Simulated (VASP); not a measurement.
# Relaxed cell of BaAs2Ru2: a test of cutoff and mesh

How far does the relaxed cell of BaAs2Ru2 depend on cutoff and k mesh? The starting structure is a computed structure from the Materials Project. The first relaxation on each setting starts from this cell expanded by 3 % in volume.

Calculated with VASP 6.6.1; Kohn-Sham DFT with plane waves and PAW; PBEsol.

## 1. The structure

The structure is tetragonal, space group I4/mmm (No. 139). Conventional cell: a = 4.171 Å, b = 4.171 Å, c = 12.425 Å, α = 90.00°, β = 90.00°, γ = 90.00°. Ba has 8 As at 3.50 Å and 8 Ru at 3.74 Å nearest. Nearest to Ru lie 4 As at 2.42 Å and 4 Ru at 2.95 Å and 4 Ba at 3.74 Å. As has 4 Ru at 2.42 Å and 4 Ba at 3.50 Å nearest. Farther neighbours are not listed.

## 2. Reference relaxation

This run starts from the cell of an earlier relaxation, which isn't shown; the restart sets up the plane waves anew.

Contents of INCAR:

```
SYSTEM = BaAs2Ru2
PREC = Accurate
ENCUT = 450
EDIFF = 1E-06
NELM = 100
ISMEAR = 1
SIGMA = 0.15
LREAL = .FALSE.
ALGO = Normal
GGA = PS
NBANDS = 30
LASPH = .TRUE.
LORBIT = 11
LWAVE = .FALSE.
LCHARG = .FALSE.
KPAR = 8
IBRION = 2
NSW = 50
ISIF = 3
EDIFFG = -0.006
```

Contents of POSCAR:

```
BaAs2Ru2
1.0
   -4.1490182394      0.0000000000      0.0000000000
    0.0000000000      4.1490182394      0.0000000000
    2.0745091197     -2.0745091197     -6.0621932097
Ba Ru As
1 2 2
Direct
    0.0000000000      0.0000000000      0.0000000000
    0.2500000000      0.7500000000      0.5000000000
    0.7500000000      0.2500000000      0.5000000000
    0.6486403847      0.6486403847      0.2972807694
    0.3513596153      0.3513596153      0.7027192306
```

Contents of KPOINTS:

```
Automatic mesh
0
Gamma
8 8 8
0 0 0
```

The projector-augmented-wave data sets are Ba_sv, Ru_pv and As (PBE family, release 64).

On the command line:

```bash
$ mpirun -np 8 vasp_std
```

Output:

```text
[banner, memory and clock lines left out]
running    8 mpi-ranks, on    1 nodes
 distrk:  each k-point on    1 cores,    8 groups
 distr:  one band on    1 cores,    1 groups

 POSCAR found type information on POSCAR BaRuAs
 POSCAR found :  3 types and       5 ions
|                                                                             |
|           W    W    AA    RRRRR   N    N  II  N    N   GGGG   !!!           |
|           W    W   A  A   R    R  NN   N  II  NN   N  G    G  !!!           |
|           W    W  A    A  R    R  N N  N  II  N N  N  G       !!!           |
|           W WW W  AAAAAA  RRRRR   N  N N  II  N  N N  G  GGG   !            |
|           WW  WW  A    A  R   R   N   NN  II  N   NN  G    G                |
|           W    W  A    A  R    R  N    N  II  N    N   GGGG   !!!           |
|                                                                             |
|     For optimal performance we recommend to set                             |
|       NCORE = 2 up to number-of-cores-per-socket                            |
|     NCORE specifies how many cores store one orbital (NPAR=cpu/NCORE).      |
|     This setting can greatly improve the performance of VASP for DFT.       |
|     The default, NCORE=1 might be grossly inefficient on modern             |
|     multi-core architectures or massively parallel machines. Do your        |
|     Unfortunately you need to use the default for GW and RPA                |
|     calculations (for HF NCORE is supported but not extensively tested      |
|     yet).                                                                   |
|                                                                             |

|                                                                             |
|               ----> ADVICE to this user running VASP <----                  |
|                                                                             |
|     You enforced a specific xc type in the INCAR file but a different       |
|     [... a line on the potential file left out ...]
|     I HOPE YOU KNOW WHAT YOU ARE DOING!                                     |
|                                                                             |

 LDA part: xc-table for (Slater+PW92), standard interpolation
 POSCAR, INCAR and KPOINTS ok, starting setup
 FFT: planning ... GRIDC
 FFT: planning ... GRID_SOFT
 FFT: planning ... GRID
 WAVECAR not read
 entering main loop
       N       E                     dE             d eps       ncg     rms          rms(c)
DAV:   1     0.384122166757E+03    0.38412E+03   -0.24153E+04  3868   0.137E+03
DAV:   2    -0.169722436795E+02   -0.40109E+03   -0.38387E+03  4106   0.370E+02
DAV:   3    -0.368153398290E+02   -0.19843E+02   -0.19232E+02  4638   0.748E+01
DAV:   4    -0.372597953649E+02   -0.44446E+00   -0.44316E+00  4668   0.960E+00
DAV:   5    -0.372708959904E+02   -0.11101E-01   -0.11098E-01  4734   0.138E+00    0.190E+01
DAV:   6    -0.365321116237E+02    0.73878E+00   -0.78032E+00  4038   0.185E+01    0.554E+00
DAV:   7    -0.361728317459E+02    0.35928E+00   -0.22675E+00  3990   0.106E+01    0.551E+00
DAV:   8    -0.360757715661E+02    0.97060E-01   -0.32916E-01  4142   0.391E+00    0.925E-01
DAV:   9    -0.360737344679E+02    0.20371E-02   -0.33681E-02  4506   0.955E-01    0.221E-01
DAV:  10    -0.360733179192E+02    0.41655E-03   -0.37053E-03  4140   0.414E-01    0.547E-02
DAV:  11    -0.360733358255E+02   -0.17906E-04   -0.20692E-04  4320   0.840E-02    0.282E-02
DAV:  12    -0.360733437241E+02   -0.78986E-05   -0.38830E-05  4238   0.338E-02    0.170E-02
DAV:  13    -0.360733408869E+02    0.28371E-05   -0.98521E-06  3670   0.217E-02    0.273E-03
DAV:  14    -0.360733407354E+02    0.15154E-06   -0.13853E-06  2822   0.567E-03
   1 F= -.36073341E+02 E0= -.36072923E+02  d E =-.360733E+02
 curvature:   0.00 expect dE= 0.000E+00 dE for cont linesearch  0.000E+00
 trial: gam= 0.00000 g(F)=  0.321E-05 g(S)=  0.238E-05 ort = 0.000E+00 (trialstep = 0.100E+01)
 search vector abs. value=  0.559E-05
 reached required accuracy - stopping structural energy minimisation
```

Elapsed: 14 s, on 8 MPI ranks of Intel Xeon 6975P-C (Granite Rapids), shared host; peak memory 2.5 GiB.

Lines that name or quote the potential files are left out of all logs, and their timing lines are given in words.

Parts of OUTCAR (step 2):

```text
ion  position               nearest neighbor table
   1  0.000  0.000  0.000-   4 3.44   5 3.44   4 3.44   4 3.44   5 3.44   5 3.44   4 3.44   5 3.44
                             3 3.67   2 3.67   3 3.67   2 3.67   3 3.67   3 3.67   2 3.67   2 3.67
   2  0.250  0.750  0.500-   5 2.41   4 2.41   5 2.41   4 2.41   3 2.93   3 2.93   3 2.93   3 2.93
                             1 3.67   1 3.67   1 3.67   1 3.67
   3  0.750  0.250  0.500-   5 2.41   4 2.41   5 2.41   4 2.41   2 2.93   2 2.93   2 2.93   2 2.93
                             1 3.67   1 3.67   1 3.67   1 3.67
   4  0.649  0.649  0.297-   2 2.41   3 2.41   2 2.41   3 2.41   1 3.44   1 3.44   1 3.44   1 3.44

  LATTYP: Found a body centered tetragonal cell.
 ALAT       =     4.1490182394
 C/A-ratio  =     2.9222302048

 Subroutine GETGRP returns: Found 16 space group operations
 (whereof 16 operations were pure point group operations)

The static configuration has the point symmetry D_4h.

 Found     59 irreducible k-points:

   k-points           NKPTS =     59   k-points in BZ     NKDIM =     59   number of bands    NBANDS=     30

   dimension x,y,z NGX =    30 NGY =   30 NGZ =   48
   dimension x,y,z NGXF=    60 NGYF=   60 NGZF=   96

   ENCUT  =  450.0 eV  33.07 Ry    5.75 a.u.   7.18  7.18 11.65*2*pi/ulx,y,z

   NELECT =      48.0000    total number of electrons

 k-points in reciprocal lattice and weights: Automatic mesh
   0.00000000  0.00000000  0.00000000       0.002
   0.12500000  0.00000000  0.00000000       0.016
   0.25000000  0.00000000  0.00000000       0.016
   0.37500000  0.00000000  0.00000000       0.016
   0.50000000  0.00000000  0.00000000       0.008
   0.12500000  0.12500000  0.00000000       0.016
   0.25000000  0.12500000  0.00000000       0.031
   0.37500000  0.12500000  0.00000000       0.031
   0.50000000  0.12500000  0.00000000       0.031
[...]
0.12500000  0.12500000  0.37500000       0.008
   0.00000000  0.00000000  0.50000000       0.002

 average (electrostatic) potential at core
       1 -33.2426       2 -72.4711       3 -72.4711       4 -47.8142       5 -47.8142

 E-fermi :   6.6283

 k-point     1 :       0.0000    0.0000    0.0000
  band No.  band energies     occupation
    ...
     20       5.4912      2.00000
     21       5.6090      2.00000
     22       6.4395      2.07057
     23       6.5034      1.99579
     24       6.5034      1.99579
     25       6.9729     -0.00546
     26       7.8508     -0.00000
     27       9.0410     -0.00000
     28       9.8250      0.00000
     29       9.8250      0.00000
    ...

 k-point     2 :       0.1250    0.0000    0.0000
  band No.  band energies     occupation
    ...
     20       5.3965      2.00000
     21       5.6660      2.00000
     22       6.2429      2.00169
     23       6.3389      2.01994
     24       6.3389      2.01995
     25       7.0749     -0.00021
     26       7.8980     -0.00000
     27       9.0356     -0.00000
     28       9.3370     -0.00000
     29       9.9734      0.00000
    ...

 k-point     3 :       0.2500    0.0000    0.0000
  band No.  band energies     occupation
    ...
     20       5.1959      2.00000
     21       5.6676      2.00000
     22       5.7573      2.00000
     23       5.8746      2.00000
     24       6.0251      2.00000
     25       7.1000     -0.00008
     26       8.0531     -0.00000
     27       8.7752     -0.00000
     28       9.4638     -0.00000
     29       9.9314      0.00000
    ...

  Total       -0.0075684     -0.0075684     -0.0114984      0.0000000     -0.0000000     -0.0000000
  in kB       -0.1161972     -0.1161972     -0.1765330      0.0000000     -0.0000000     -0.0000000
  external PRESSURE =      -0.1363091 kB  Pullay stress =       0.0000000 kB

  energy-cutoff  :      450.00
  volume of cell :      104.36
      direct lattice vectors                 reciprocal lattice vectors
    -4.149018239  0.000000000  0.000000000    -0.241020873  0.000000000 -0.082478401
     0.000000000  4.149018239  0.000000000     0.000000000  0.241020873 -0.082478401
     2.074509120 -2.074509120 -6.062193210     0.000000000  0.000000000 -0.164956801

 POSITION                                       TOTAL-FORCE (eV/Angst)
 -----------------------------------------------------------------------------------
      0.00000      0.00000      0.00000        -0.000000      0.000000      0.000000
      0.00000      2.07451     -3.03110         0.000000      0.000000      0.000000
     -2.07451      0.00000     -3.03110        -0.000000     -0.000000     -0.000000
     -2.07451      2.07451     -1.80217        -0.000000      0.000000      0.005767
      0.00000     -0.00000     -4.26002        -0.000000      0.000000     -0.005767
 -----------------------------------------------------------------------------------
    total drift:                                0.000000      0.000000     -0.000000

  FREE ENERGIE OF THE ION-ELECTRON SYSTEM (eV)
  ---------------------------------------------------
  free  energy   TOTEN  =       -36.0733407354 eV

  energy  without entropy=      -36.0720884497  energy(sigma->0) =      -36.07292331

 reached required accuracy - stopping structural energy minimisation

 total charge
# of ion       s       p       d       tot
------------------------------------------
    1        2.004   5.580   0.353   7.937
    2        0.318   6.242   6.205  12.764
    3        0.318   6.242   6.205  12.764
    4        1.210   1.557   0.103   2.870
    5        1.210   1.557   0.103   2.870
--------------------------------------------------
tot          5.058  21.179  12.968  39.205

[... 3 further parts left out ...]
```

CONTCAR:

```
BaAs2Ru2
   1.00000000000000
    -4.1490182394000001    0.0000000000000000    0.0000000000000000
     0.0000000000000000    4.1490182394000001    0.0000000000000000
     2.0745091197000001   -2.0745091197000001   -6.0621932097000002
  Ba              Ru              As
     1     2     2
Direct
     0.0000000000000000    0.0000000000000000    0.0000000000000000
     0.2500000000000000    0.7500000000000000    0.5000000000000000
     0.7500000000000000    0.2500000000000000    0.5000000000000000
     0.6486403847000020    0.6486403847000020    0.2972807693999968
     0.3513596152999980    0.3513596152999980    0.7027192306000032
```

The PAW data sets were made with PBE, which is usual practice but a small mismatch for other functionals. The run keeps the 16 symmetry operations of its start, so it cannot find a distortion of lower symmetry.

The reference relaxation ends at 20.871 Å³ an atom.

## 3. Relaxation with a cutoff of 240 eV

Against step 2 the input has ENCUT = 240. This run starts from the cell of an earlier relaxation, which isn't shown; the restart sets up the plane waves anew.

INCAR, as its differences from that of step 2:

```diff
@@ -2,3 +2,3 @@
 PREC = Accurate
-ENCUT = 450
+ENCUT = 240
 EDIFF = 1E-06
```

Contents of POSCAR:

```
BaAs2Ru2
1.0
   -4.1327157243      0.0000000000      0.0000000000
    0.0000000000      4.1327157243      0.0000000000
    2.0663578622     -2.0663578622     -6.0219102879
Ba Ru As
1 2 2
Direct
    0.0000000000      0.0000000000      0.0000000000
    0.2500000000      0.7500000000      0.5000000000
    0.7500000000      0.2500000000      0.5000000000
    0.6475756100      0.6475756100      0.2951512201
    0.3524243900      0.3524243900      0.7048487799
```

KPOINTS is that of step 2.

On the command line:

```bash
$ mpirun -np 8 vasp_std
```

Output:

```text
[banner, memory and clock lines left out]
running    8 mpi-ranks, on    1 nodes
[...]
[... a notice as in an earlier step ...]

 [... a notice as in an earlier step ...]

 LDA part: xc-table for (Slater+PW92), standard interpolation
 POSCAR, INCAR and KPOINTS ok, starting setup
[...]
entering main loop
       N       E                     dE             d eps       ncg     rms          rms(c)
DAV:   1     0.242731526690E+03    0.24273E+03   -0.17728E+04  4332   0.844E+02
DAV:   2    -0.254852570928E+02   -0.26822E+03   -0.25571E+03  4318   0.278E+02
DAV:   3    -0.369818506980E+02   -0.11497E+02   -0.11213E+02  4628   0.530E+01
DAV:   4    -0.372264227080E+02   -0.24457E+00   -0.24396E+00  4660   0.662E+00
[...]
DAV:  12    -0.360254400677E+02   -0.67154E-05   -0.34080E-05  4150   0.301E-02    0.151E-02
DAV:  13    -0.360254378387E+02    0.22290E-05   -0.90644E-06  3648   0.205E-02    0.235E-03
DAV:  14    -0.360254376031E+02    0.23559E-06   -0.95486E-07  2640   0.427E-03
   1 F= -.36025438E+02 E0= -.36025029E+02  d E =-.360254E+02
[... from here on, the cycles between the ionic steps are left out ...]
   2 F= -.36006118E+02 E0= -.36005875E+02  d E =0.193195E-01
   3 F= -.36032411E+02 E0= -.36032057E+02  d E =-.697291E-02
   4 F= -.36035064E+02 E0= -.36034725E+02  d E =-.265346E-02
   5 F= -.36036002E+02 E0= -.36035677E+02  d E =-.359146E-02
[...]
reached required accuracy - stopping structural energy minimisation
```

The job ended after 16 s (8 MPI ranks; peak memory 1.7 GiB; 2.1 min of CPU time).

OUTCAR, selected parts (step 3):

```text
  Total       -0.0132884     -0.0132884     -0.0027132      0.0000000     -0.0000000      0.0000000
  in kB       -0.2103506     -0.2103506     -0.0429490      0.0000000     -0.0000000      0.0000000
  external PRESSURE =      -0.1545501 kB  Pullay stress =       0.0000000 kB

 POSITION                                       TOTAL-FORCE (eV/Angst)
 -----------------------------------------------------------------------------------
     -0.00000      0.00000     -0.00000         0.000000     -0.000000      0.000000
      0.00000      2.06257     -2.97395        -0.000000      0.000000      0.000000
     -2.06257     -0.00000     -2.97395         0.000000     -0.000000     -0.000000
     -2.06257      2.06257     -1.74249        -0.000000      0.000000      0.002324
     -0.00000      0.00000     -4.20540         0.000000     -0.000000     -0.002324
 -----------------------------------------------------------------------------------
    total drift:                               -0.000000     -0.000000     -0.000000

  FREE ENERGIE OF THE ION-ELECTRON SYSTEM (eV)
  ---------------------------------------------------
  free  energy   TOTEN  =       -36.0360019718 eV

  energy  without entropy=      -36.0350272629  energy(sigma->0) =      -36.03567707

[... 2 parts as in an earlier step ...]

[... 2 further parts left out ...]
[key lines of the parts left out:]
E-fermi :   6.9276
```

With a cutoff of 240 eV the cell ends at 20.243 Å³ an atom, -3.01 % from the reference, a by -0.6 % and c by -1.9 %, and since the restart alone still moved it by -1.6 % it may not have settled.

## 4. Relaxation with a 4×4×4 mesh

Against step 2 the input has a 4×4×4 mesh. This run starts from the cell of an earlier relaxation, which isn't shown; the restart sets up the plane waves anew.

INCAR, as its differences from that of step 3:

```diff
@@ -2,3 +2,3 @@
 PREC = Accurate
-ENCUT = 240
+ENCUT = 450
 EDIFF = 1E-06
```

Contents of POSCAR:

```
BaAs2Ru2
1.0
   -4.1355601566      0.0000000000      0.0000000000
    0.0000000000      4.1355601566      0.0000000000
    2.0677800783     -2.0677800783     -6.1297588635
Ba Ru As
1 2 2
Direct
    0.0000000000      0.0000000000      0.0000000000
    0.2500000000      0.7500000000      0.5000000000
    0.7500000000      0.2500000000      0.5000000000
    0.6487024404      0.6487024404      0.2974048809
    0.3512975596      0.3512975596      0.7025951191
```

Contents of KPOINTS:

```
Automatic mesh
0
Gamma
4 4 4
0 0 0
```

On the command line:

```bash
$ mpirun -np 8 vasp_std
```

Output:

```text
[... set-up lines as in an earlier step ...]
 entering main loop
       N       E                     dE             d eps       ncg     rms          rms(c)
DAV:   1     0.388718710640E+03    0.38872E+03   -0.24034E+04   844   0.137E+03
DAV:   2    -0.166883402199E+02   -0.40541E+03   -0.38845E+03   918   0.375E+02
DAV:   3    -0.368495472556E+02   -0.20161E+02   -0.19593E+02  1028   0.758E+01
DAV:   4    -0.373076284794E+02   -0.45808E+00   -0.45615E+00  1004   0.973E+00
[...]
DAV:  12    -0.361105823488E+02   -0.84383E-05   -0.34199E-05   890   0.328E-02    0.178E-02
DAV:  13    -0.361105800260E+02    0.23228E-05   -0.10531E-05   808   0.227E-02    0.249E-03
DAV:  14    -0.361105797367E+02    0.28934E-06   -0.14280E-06   618   0.561E-03
   1 F= -.36110580E+02 E0= -.36109689E+02  d E =-.361106E+02
[...]
N       E                     dE             d eps       ncg     rms          rms(c)
DAV:   1    -0.361109547433E+02   -0.37472E-03   -0.75910E-03   816   0.706E-01    0.166E-01
DAV:   2    -0.361107215442E+02    0.23320E-03   -0.26390E-03   852   0.375E-01    0.735E-02
DAV:   3    -0.361105899375E+02    0.13161E-03   -0.41217E-04   852   0.142E-01    0.203E-02
DAV:   4    -0.361105829435E+02    0.69940E-05   -0.63080E-05  1010   0.405E-02    0.667E-03
DAV:   5    -0.361105836297E+02   -0.68618E-06   -0.47784E-06   800   0.132E-02
   2 F= -.36110584E+02 E0= -.36109703E+02  d E =-.389302E-05
 trial-energy change:   -0.000004  1 .order   -0.000002   -0.000025    0.000022
 step:   0.5381(harm=  0.5381)  dis= 0.00003  next Energy=   -36.110587 (dE=-0.684E-05)
[...]
N       E                     dE             d eps       ncg     rms          rms(c)
DAV:   1    -0.361106695887E+02   -0.86645E-04   -0.16096E-03   822   0.324E-01    0.772E-02
DAV:   2    -0.361106218799E+02    0.47709E-04   -0.56876E-04   852   0.174E-01    0.339E-02
DAV:   3    -0.361105922363E+02    0.29644E-04   -0.90093E-05   858   0.662E-02    0.956E-03
DAV:   4    -0.361105898694E+02    0.23669E-05   -0.13352E-05  1010   0.188E-02    0.293E-03
DAV:   5    -0.361105895656E+02    0.30388E-06   -0.85283E-07   494   0.607E-03
   3 F= -.36110590E+02 E0= -.36109705E+02  d E =-.982891E-05
[...]
reached required accuracy - stopping structural energy minimisation
```

Elapsed: 9.8 s, on 8 MPI ranks; peak memory 1.9 GiB.

OUTCAR, selected parts (step 4):

```text
  Total       -0.0029453     -0.0029453      0.0156932      0.0000000      0.0000000      0.0000000
  in kB       -0.0450281     -0.0450281      0.2399228      0.0000000      0.0000000      0.0000000
  external PRESSURE =       0.0499555 kB  Pullay stress =       0.0000000 kB

 POSITION                                       TOTAL-FORCE (eV/Angst)
 -----------------------------------------------------------------------------------
      0.00000     -0.00000     -0.00000         0.000000     -0.000000      0.000000
      0.00000      2.06739     -3.06490         0.000000     -0.000000      0.000000
     -2.06739      0.00000     -3.06490        -0.000000      0.000000      0.000000
     -2.06739      2.06739     -1.82306         0.000000     -0.000000      0.004425
     -0.00000      0.00000     -4.30674        -0.000000      0.000000     -0.004425
 -----------------------------------------------------------------------------------
    total drift:                                0.000000      0.000000     -0.000000

  FREE ENERGIE OF THE ION-ELECTRON SYSTEM (eV)
  ---------------------------------------------------
  free  energy   TOTEN  =       -36.1105895656 eV

  energy  without entropy=      -36.1079352918  energy(sigma->0) =      -36.10970481

[... 1 part as in an earlier step ...]

[... 3 further parts left out ...]
[key lines of the parts left out:]
E-fermi :   6.6553
```

With a 4×4×4 mesh the cell ends at 20.960 Å³ an atom, +0.42 % from the reference, a by -0.3 % and c by +1.1 %.

(Continued in part 2 of 2.)

[Lines on the potential files, build, host, timing and source positions are cut from VASP's logs without a mark.]

[Logs are printed without paths, hosts, clocks, repeated set-up lines and the standing remarks that a program may print on its own settings, such as how far it seeks lower states.]

[Hosts, paths, dates, database ids (printed as entryN), source tags and the programs' standing remarks are cut or masked in the printed files.]
